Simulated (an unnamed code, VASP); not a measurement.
# TiS2 in two plane-wave programs, part 2 of 2

Wanted: the spread between two codes on one cell, functional and k mesh. Of the first pair: The cell is taken from a series of runs on this material, whose earlier steps may have relaxed, scaled, displaced or heated it; both programs get it as it stands.

VASP 6.6.1 and the unnamed code.

So far: The structure; the unnamed code: relaxation of cell and atoms, PBEsol with D3(BJ); VASP: relaxation of cell and atoms, PBEsol with D3(BJ).

## Step 4: Comparison

Known differences besides the potentials themselves: the cutoff is 420 eV in the unnamed code and 500 eV in VASP; the unnamed code makes its cores anew for this functional, VASP keeps those of its PBE data sets; the unnamed code adds a Pulay correction to the stress that steers its cell, VASP none. Total energies have different zeros and are not compared.

Both answers:

| quantity | unnamed code | VASP | difference |
| --- | --- | --- | --- |
| volume (Å³) | 50.34 | 50.35 | -0.03 % |
| edge a after relaxation, in the typed setting (Å) | 3.298 | 3.298 | +0.00 % |
| edge c after relaxation, in the typed setting (Å) | 5.345 | 5.346 | -0.03 % |

## Step 5: unnamed code: relaxation, PBEsol with D3(BJ)

The two programs are compared at the cell with which this relaxation starts, whose forces are those of its first step.

The structure compared here is the start of the unnamed-code relaxation; VASP solves that cell, so the two are compared at the walk's first step.

input.yaml

```yaml
crystal:
  lattice:
    - [3.2756181519, 0.0, 0.0]
    - [-1.637809076, 2.8367685327, 0.0]
    - [0.0, 0.0, 5.3070136142]
  atoms:
    - { symbol: S, position: [0.3333333333, 0.6666666667, 0.2686149881] }
    - { symbol: S, position: [0.6666666667, 0.3333333333, 0.7313850119] }
    - { symbol: Ti, position: [0.0, 0.0, 0.0] }
kpoints:
  mp_grid: { grid: [15, 15, 8] }
hamiltonian:
  xc: pbesol
  dispersion: d3bj
  pseudopotentials: { kind: paw, paw: { folder: soft_1 }, xc_functional: pbe }
scf:
  occupations: { method: methfessel_paxton, width: 0.2 }
output:
  forces: true
  stress: true
  eigenvalues: true
relax:
  adjacent_minimum: "off"
  f_tol: 0.001
  max_steps: 60
  cell: { stress_tol: 0.01, fix: [volume] }
```

Started as:

```sh
$ dft run input.yaml --threads 4 --pin off --max-ram 10240MiB --backend cpu --events-out ev --progress --plain --runs-dir out
```

Numbers of over 12 decimals in the logs are rounded to 6 here.

Output:

```text
[...]
Crystal: 3 atoms, lattice volume = 49.314 Å³
Basis set: ecut = 420 eV, 989 PW (Γ), exchange–correlation on 48×48×72 points (8 copies of the dense FFT grid, shifted against one another)
Bands: 16, of which v1, the nominal top of the filled ones, is band 12 counted from 1 (11 counted from 0)
Symmetry: 12 space group operations
[...]
k-points: 192 of 1800
[...]
--- Relaxed structure (3 steps of the walk, 3 accepted, 1 SCFs on fresh bases) ---
[...]
cell:  # Å, volume = 49.3137 Å³
    - [3.280230, 2.890816728998585e-11, 0]
    - [-1.640115, 2.840762, 0]
    - [0, 0, 5.292103]
  atoms:
    - { symbol: S, position: [0.333333, 0.666667, 0.271824] }
    - { symbol: S, position: [0.666667, 0.333333, 0.728176] }
    - { symbol: Ti, position: [0, 0, 0] }
[key lines of the parts left out:]
SCF converged after 5 iterations
Free energy (F): -4248.842239 eV
Fermi energy:    9.892345 eV
P = ⅓ Tr σ = 1.2201 GPa (12.201 kbar)
```

The job ended after 9.3 s (4 threads of Arm Neoverse V1, shared host; peak memory 0.46 GiB).

## Step 6: VASP: single point, PBEsol with D3(BJ), start cell

The same cell, functional, mesh and smearing now go to VASP, with its own data sets.

INCAR

```
SYSTEM = TiS2
PREC = Accurate
ENCUT = 400
EDIFF = 1E-06
NELM = 120
ISMEAR = 1
SIGMA = 0.2
LREAL = .FALSE.
ALGO = Normal
GGA = PS
IVDW = 12
NBANDS = 18
LASPH = .TRUE.
LORBIT = 11
LWAVE = .FALSE.
LCHARG = .FALSE.
ISIF = 2
GGA_COMPAT = .FALSE.
KPAR = 2
```

POSCAR

```
TiS2
1.0
    3.2756180000      0.0000000000      0.0000000000
   -1.6378090000      2.8367690000      0.0000000000
    0.0000000000      0.0000000000      5.3070140000
S Ti
2 1
Direct
    0.3333332746      0.6666665492      0.2686148934
    0.6666667254      0.3333334508      0.7313849181
    0.0000000000      0.0000000000      0.0000000000
```

KPOINTS

```
Automatic mesh
0
Gamma
15 15 8
0 0 0
```

PAW data sets: S and Ti_sv (PBE family, release 64).

Started as:

```sh
$ mpirun -np 2 vasp_std
```

Output:

```text
[banner, memory and clock lines left out]
running    2 mpi-ranks, on    1 nodes
[...]
[... a notice as in an earlier step ...]

 LDA part: xc-table for (Slater+PW92), standard interpolation
 POSCAR, INCAR and KPOINTS ok, starting setup
[...]
entering main loop
       N       E                     dE             d eps       ncg     rms          rms(c)
DAV:   1     0.183943994610E+03    0.18394E+03   -0.10234E+04  6920   0.115E+03
DAV:   2    -0.681255220217E+01   -0.19076E+03   -0.18538E+03  7334   0.323E+02
DAV:   3    -0.235973499867E+02   -0.16785E+02   -0.16450E+02  9522   0.938E+01
DAV:   4    -0.241913179364E+02   -0.59397E+00   -0.59299E+00  9252   0.166E+01
[...]
DAV:  13    -0.210509934190E+02    0.31350E-04   -0.23554E-04  8738   0.118E-01    0.238E-02
DAV:  14    -0.210509904633E+02    0.29557E-05   -0.24266E-05  7764   0.319E-02    0.941E-03
DAV:  15    -0.210509904862E+02   -0.22975E-07   -0.78084E-07  4680   0.626E-03
   1 F= -.22216822E+02 E0= -.22217120E+02  d E =0.891578E-03
```

OUTCAR, selected parts (step 6):

```text
 Edisp (eV)   -1.16583

  Total       0.70553     0.70553     0.80234    -0.00000     0.00000     0.00000
  in kB      22.92234    22.92235    26.06752    -0.00000     0.00000     0.00000
  external pressure =       23.97 kB  Pullay stress =        0.00 kB

 POSITION                                       TOTAL-FORCE (eV/Angst)
 -----------------------------------------------------------------------------------
      0.00000      1.89118      1.42554         0.000000     -0.000000      0.256662
      1.63781      0.94559      3.88147        -0.000000      0.000000     -0.256662
      0.00000      0.00000      0.00000        -0.000000      0.000000      0.000000
 -----------------------------------------------------------------------------------
    total drift:                                0.000000      0.000000      0.000438

  FREE ENERGIE OF THE ION-ELECTRON SYSTEM (eV)
  ---------------------------------------------------
  free  energy   TOTEN  =       -22.2168224367 eV

  energy  without entropy=      -22.2177140143  energy(sigma->0) =      -22.21711963

[... 1 part as in an earlier step ...]

[... 2 further parts left out ...]
[key lines of the parts left out:]
E-fermi :   7.1502
```

The run ends at a pressure of 2.40 GPa, with forces up to 0.26 eV/Å.

## Step 7: Side by side

What differs besides the data sets and the points named for the pairs above, as far as they apply: the cutoff is 420 eV in the unnamed code and 400 eV in VASP. Total energies have different zeros and are not compared.

Forces (eV/Å; atoms numbered as in POSCAR):

| atom | unnamed code x, y, z | VASP x, y, z |
| --- | --- | --- |
| S1 | 0.000, 0.000, 0.242 | 0.000, 0.000, 0.257 |
| S2 | 0.000, 0.000, -0.242 | 0.000, 0.000, -0.257 |
| Ti3 | 0.000, 0.000, 0.000 | 0.000, 0.000, 0.000 |

The forces differ by 7.1 meV/Å r.m.s., which is 5.8 % of the r.m.s. force of 0.121 eV/Å (both taken over all components).

## Step 8: Summary of results

| Property | Result |
| --- | --- |
| difference in volume (relaxation of cell and atoms, PBEsol with D3(BJ)) | -0.030 % |
| r.m.s. force difference (single point, PBEsol with D3(BJ), start cell) | 7.1 meV/Å |

In words: The r.m.s. force difference is 7.1 meV/Å (single point, PBEsol with D3(BJ), start cell), within the 12 meV/Å picked in this series as the mark of a large difference. Such differences can come from data sets, numerical settings and the points named under the comparisons, not from the functional's error against experiment.

[Lines on the potential files, build, host, timing and source positions are cut from VASP's logs without a mark.]

[Logs are printed without paths, hosts, clocks, repeated set-up lines and the standing remarks that a program may print on its own settings, such as how far it seeks lower states.]

[Hosts, paths, dates, database ids (printed as entryN), source tags and the programs' standing remarks are cut or masked in the printed files.]

[VASP runs that did not converge can be left out without a line of their own.]
